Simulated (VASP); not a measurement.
# MgS (Niningerite) (Fm-3m) in VASP: a series of runs, part 2 of 3

VASP 6.6.1. Earlier steps stand in the parts before.

### 3 Single point, r2SCAN

This run uses another cell than the first one, of 17.99 Å³/atom, 1.062 times its volume.

File POSCAR:

```
MgS
1.0
    0.0000000000      2.6200205301      2.6200205301
    2.6200205301      0.0000000000      2.6200205301
    2.6200205301      2.6200205301      0.0000000000
Mg S
1 1
Direct
    0.0000000000      0.0000000000      0.0000000000
    0.5000000000      0.5000000000      0.5000000000
```

File INCAR.step1:

```
PREC     = Accurate       # precision mode
ENCUT    = 520            # plane-wave cutoff, eV
ISMEAR   = 0              # smearing method
SIGMA    = 0.01           # smearing width, eV
LREAL    = F              # projectors in reciprocal space
LASPH    = T              # aspherical terms in the spheres
NELM     = 80             # most SCF steps
NBANDS   = 11             # bands
GGA      = PE             # functional
ALGO     = Normal         # electronic algorithm
EDIFF    = 1E-4           # SCF threshold, eV
LWAVE    = T              # write WAVECAR
LCHARG   = F              # write CHGCAR
```

File INCAR.step2:

```
PREC     = Accurate       # precision mode
ENCUT    = 520            # plane-wave cutoff, eV
EDIFF    = 1E-6           # SCF threshold, eV
ISMEAR   = 0              # smearing method
SIGMA    = 0.01           # smearing width, eV
LREAL    = F              # projectors in reciprocal space
LASPH    = T              # aspherical terms in the spheres
NELM     = 80             # most SCF steps
ALGO     = Normal         # electronic algorithm
ISIF     = 2              # what is computed and relaxed
LWAVE    = F              # write WAVECAR
LCHARG   = F              # write CHGCAR
METAGGA  = R2SCAN         # meta-GGA
LMIXTAU  = T            
NBANDS   = 11             # bands
ISTART   = 1
```

File KPOINTS:

```
Automatic mesh
0
Gamma
  6 6 6
```

Potentials or basis: VASP PAW PBE potentials, release 64 (Mg, S).

Run with:

```sh
> cat potpaw_PBE.64/Mg/POTCAR potpaw_PBE.64/S/POTCAR > POTCAR
> cp INCAR.step1 INCAR
> mpirun -np 1 vasp_std > vasp.out
> cp INCAR.step2 INCAR
> mpirun -np 1 vasp_std > vasp.out
```

OUTCAR:

```text
PREC = Accurate
   ENCUT = 520
   EDIFF = 1E-6
   ISMEAR = 0
   LREAL = F
   LASPH = T
   NELM = 80
   ISIF = 2
   METAGGA = R2SCAN
   ISTART = 1

 ion  position               nearest neighbor table
   1  0.000  0.000  0.000-   2 2.62   2 2.62   2 2.62   2 2.62   2 2.62   2 2.62
   2  0.500  0.500  0.500-   1 2.62   1 2.62   1 2.62   1 2.62   1 2.62   1 2.62

  LATTYP: Found a face centered cubic cell.
 ALAT       =     5.2400410602

  Lattice vectors:

 A1 = (   0.0000000000,   2.6200205301,   2.6200205301)
 A2 = (   2.6200205301,   0.0000000000,   2.6200205301)
 A3 = (   2.6200205301,   2.6200205301,   0.0000000000)

Analysis of symmetry for initial positions (statically):
=====================================================================
 Subroutine PRICEL returns:
 Original cell was already a primitive cell.

 Routine SETGRP: Setting up the symmetry group for a
 face centered cubic supercell.

 Subroutine GETGRP returns: Found 48 space group operations
 (whereof 48 operations were pure point group operations)
 out of a pool of 48 trial point group operations.

The static configuration has the point symmetry O_h .

Analysis of symmetry for dynamics (positions and initial velocities):
=====================================================================
 Subroutine PRICEL returns:
 Original cell was already a primitive cell.

 Routine SETGRP: Setting up the symmetry group for a
 face centered cubic supercell.

 Subroutine GETGRP returns: Found 48 space group operations
 (whereof 48 operations were pure point group operations)
 out of a pool of 48 trial point group operations.

The dynamic configuration has the point symmetry O_h .

 Subroutine INISYM returns: Found 48 space group operations
 (whereof 48 operations are pure point group operations),
[... 110 lines left out ...]
  Thomas-Fermi vector in A             =   2.123647
   LORBIT       =      0    0 simple, 1 ext, 2 COOP (PROOUT), +10 PAW based schemes
   METAGGA = R2SCAN    functional components
   LHFCALC =     F    Hartree Fock is set to
   AEXX    =    0.0000 exact exchange contribution
   IVDW    =     0    specifies the selected vdW correction
   LEPSILON=     F    determine dielectric tensor
   LRPA    =     F    only Hartree local field effects (RPA)
 non-spin polarized calculation
 Gauss-broadening in eV      SIGMA  =   0.01
  energy-cutoff  :      520.00
  volume of cell :       35.97
 maximum number of plane-waves:       982
   NGX = 13   NGY = 13   NGZ = 13

 number of electron       8.0000001 magnetization

 Free energy of the ion-electron system (eV)
  ---------------------------------------------------
  ext. energy  EPLUGINS =         0.00000000
  ---------------------------------------------------
  free energy    TOTEN  =       -15.50274720 eV

  energy without entropy =      -15.50274720  energy(sigma->0) =      -15.50274720

 E-fermi :   3.3518     XC(G=0):  -9.9963

 val. band max:        3.3090213031   @ k =   0.0000   0.0000   0.0000
 cond. band min:       6.6950258232   @ k =   0.5000   0.5000   0.0000
 fundamental gap:      3.3860045202
 Fermi energy:         3.3517969871

 k-point     1 :       0.0000    0.0000    0.0000
  band No.  band energies     occupation
      1      -9.7523      2.00000
      2       3.3090      2.00000
      3       3.3090      2.00000
      4       3.3090      2.00000
      5       7.7476      0.00000
      6      11.8523      0.00000
      7      11.8523      0.00000
      8      11.8523      0.00000
      9      14.2240      0.00000
     10      14.2240      0.00000
     11      16.7903      0.00000
[... 197 lines left out ...]
 k-point    16 :      -0.3333    0.5000    0.1667
  band No.  band energies     occupation
      1      -8.0740      2.00000
      2      -0.4054      2.00000
      3       0.7601      2.00000
      4       1.1537      2.00000
      5       8.2917      0.00000
      6      10.1297      0.00000
      7      13.1317      0.00000
      8      13.8233      0.00000
      9      18.0603      0.00000
     10      19.2688      0.00000
     11      19.5661      0.00000

------------------------ aborting loop because EDIFF is reached ----------------------------------------

  FORCE on cell =-STRESS in cart. coord.  units (eV):
  Direction    XX          YY          ZZ          XY          YZ          ZX
  --------------------------------------------------------------------------------------
  -------------------------------------------------------------------------------------
  Total       -0.4621231     -0.4621231     -0.4621231      0.0000000     -0.0000000     -0.0000000
  in kB      -20.5837360    -20.5837360    -20.5837360      0.0000000     -0.0000000     -0.0000000
  external PRESSURE =     -20.5837360 kB  Pullay stress =       0.0000000 kB

 VOLUME and BASIS-vectors are now :
 -----------------------------------------------------------------------------
  energy-cutoff  :      520.00
  volume of cell :       35.97
      direct lattice vectors                 reciprocal lattice vectors
     0.000000000  2.620020530  2.620020530    -0.190838199  0.190838199  0.190838199
     2.620020530  0.000000000  2.620020530     0.190838199 -0.190838199  0.190838199
     2.620020530  2.620020530  0.000000000     0.190838199  0.190838199 -0.190838199

 POSITION                                       TOTAL-FORCE (eV/Angst)
 -----------------------------------------------------------------------------------
      0.00000      0.00000      0.00000         0.000000     -0.000000      0.000000
      2.62002      2.62002      2.62002        -0.000000      0.000000     -0.000000
 -----------------------------------------------------------------------------------
    total drift:                                0.000000      0.000000      0.000000

  FREE ENERGIE OF THE ION-ELECTRON SYSTEM (eV)
  ---------------------------------------------------
  free  energy   TOTEN  =       -15.5027472006 eV

  energy  without entropy=      -15.5027472006  energy(sigma->0) =      -15.50274720
```

OUTCAR.step1:

```text
PREC = Accurate
   ENCUT = 520
   ISMEAR = 0
   LREAL = F
   LASPH = T
[... 434 lines left out ...]
 -----------------------------------------------------------------------------------
      0.00000      0.00000      0.00000         0.000000     -0.000000      0.000000
      2.62002      2.62002      2.62002        -0.000000      0.000000     -0.000000
 -----------------------------------------------------------------------------------
    total drift:                                0.000000      0.000000      0.000000

  FREE ENERGIE OF THE ION-ELECTRON SYSTEM (eV)
  ---------------------------------------------------
  free  energy   TOTEN  =        -8.4997669059 eV

  energy  without entropy=       -8.4997669059  energy(sigma->0) =       -8.49976691
```

OSZICAR.step1:

```text
N       E                     dE             d eps       ncg     rms          rms(c)
DAV:   1     0.236114515329E+02    0.23611E+02   -0.35585E+03   360   0.594E+02
DAV:   2    -0.726372996799E+01   -0.30875E+02   -0.28617E+02   457   0.101E+02
DAV:   3    -0.890538112998E+01   -0.16417E+01   -0.16354E+01   443   0.242E+01
DAV:   4    -0.891544403039E+01   -0.10063E-01   -0.10062E-01   441   0.217E+00
DAV:   5    -0.891552418433E+01   -0.80154E-04   -0.80153E-04   424   0.206E-01    0.432E+00
DAV:   6    -0.854079541565E+01    0.37473E+00   -0.81978E-01   385   0.354E+00    0.336E+00
DAV:   7    -0.850006795314E+01    0.40727E-01   -0.21877E-01   412   0.201E+00    0.224E+00
DAV:   8    -0.850006540626E+01    0.25469E-05   -0.15863E-02   373   0.760E-01    0.100E+00
DAV:   9    -0.849974956702E+01    0.31584E-03   -0.85384E-04   403   0.169E-01    0.349E-01
DAV:  10    -0.849976690593E+01   -0.17339E-04   -0.23184E-04   306   0.707E-02
   1 F= -.84997669E+01 E0= -.84997669E+01  d E =-.278587E-19
```

Wall time 33 s (1 thread of AMD EPYC 7R13 (Zen 3), shared host); peak memory 0.13 GiB.

Results:

- Free energy: -15.5027 eV
- Pressure: -2.1 GPa
- Band gap on the k mesh: 3.39 eV, indirect (least direct gap 4.44 eV)

Levels at points of the mesh, in eV from the valence-band top:
```tsv
k point	band 2	band 3	band 4	band 5	band 6	band 7
(0.00, 0.00, 0.00)	0.00	0.00	0.00	4.44	8.54	8.54
(0.50, 0.00, 0.00)	-4.76	-0.60	-0.60	5.18	7.48	7.48
(0.50, 0.50, 0.00)	-4.16	-1.68	-1.68	3.39	4.99	12.92
```

Caveat: the PAW data sets were made with another functional, which shifts forces and pressure a little. A k mesh can miss the band edges.

(Continued in part 3 of 3.)
